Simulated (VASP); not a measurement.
Write the native input for VASP 6.6.1 that does the following.

| Property | Result |
| --- | --- |
| Task | relaxation of the atoms |
| Functional | r2SCAN |
| Potentials or basis | VASP PAW PBE potentials, release 64 (Zr_sv, Zn) |
| Cutoff | 520 eV |
| k mesh | 10 × 10 × 10 |
| Occupations | fermi-dirac, width 0.1 eV |
| Spin | no spin polarisation |
| Dipole correction | no |
| Further INCAR settings | ALGO = Normal; EDIFF = 1e-06; IBRION = 2; EDIFFG = -0.01; NSW = 50 |

ZrZn:

```
Zr Zn
1.0
     3.34594    0.00000    0.00000
     0.00000    3.34594    0.00000
     0.00000    0.00000    3.34594
Zr Zn
1 1
Direct
  0.50000 0.50000 0.50000
  0.00000 0.00000 0.00000
```

These files were run (other wordings do the same):

POSCAR

```
ZrZn
1.0
    3.3459369200      0.0000000000      0.0000000000
    0.0000000000      3.3459369200      0.0000000000
    0.0000000000      0.0000000000      3.3459369200
Zr Zn
1 1
Direct
    0.5000000000      0.5000000000      0.5000000000
    0.0000000000      0.0000000000      0.0000000000
```

INCAR.step1

```
SYSTEM = ZrZn
PREC = Accurate
ENCUT = 520
ISMEAR = -1
SIGMA = 0.1
LREAL = .FALSE.
LASPH = .TRUE.
NELM = 60
GGA = PE
ALGO = Normal
EDIFF = 1E-4
LWAVE = .TRUE.
LCHARG = .FALSE.
```

INCAR.step2

```
SYSTEM = ZrZn
PREC = Accurate
ENCUT = 520
EDIFF = 1E-6
ISMEAR = -1
SIGMA = 0.1
LREAL = .FALSE.
LASPH = .TRUE.
NELM = 60
ALGO = Normal
ISIF = 2
LWAVE = .FALSE.
LCHARG = .FALSE.
METAGGA = R2SCAN
LMIXTAU = .TRUE.
IBRION = 2
NSW = 50
EDIFFG = -0.01
ISTART = 1
```

KPOINTS

```
Automatic mesh
0
G
  10 10 10
  0 0 0
```

Potentials or basis: VASP PAW PBE potentials, release 64 (Zr_sv, Zn).

Command:

```console
$ cat potpaw_PBE.64/Zr_sv/POTCAR potpaw_PBE.64/Zn/POTCAR > POTCAR
$ cp INCAR.step1 INCAR
$ mpirun -np 1 vasp_std > vasp.out
$ cp INCAR.step2 INCAR
$ mpirun -np 1 vasp_std > vasp.out
```

It gave:

```yaml
Pressure_after_relaxing: -2.1 GPa
Band_gap_on_the_k_mesh: zero (bands 12 and 13 overlap by 0.43 eV)
```

Caveat: the relaxation stopped at its first step, so nothing moved; the PAW data sets were made with another functional, which shifts forces and pressure a little.

Wall time 86 s on 1 thread of Intel(R) Xeon(R) Platinum 8375C CPU @ 2.90GHz (Ice Lake) (shared host), peak memory 0.19 GiB.
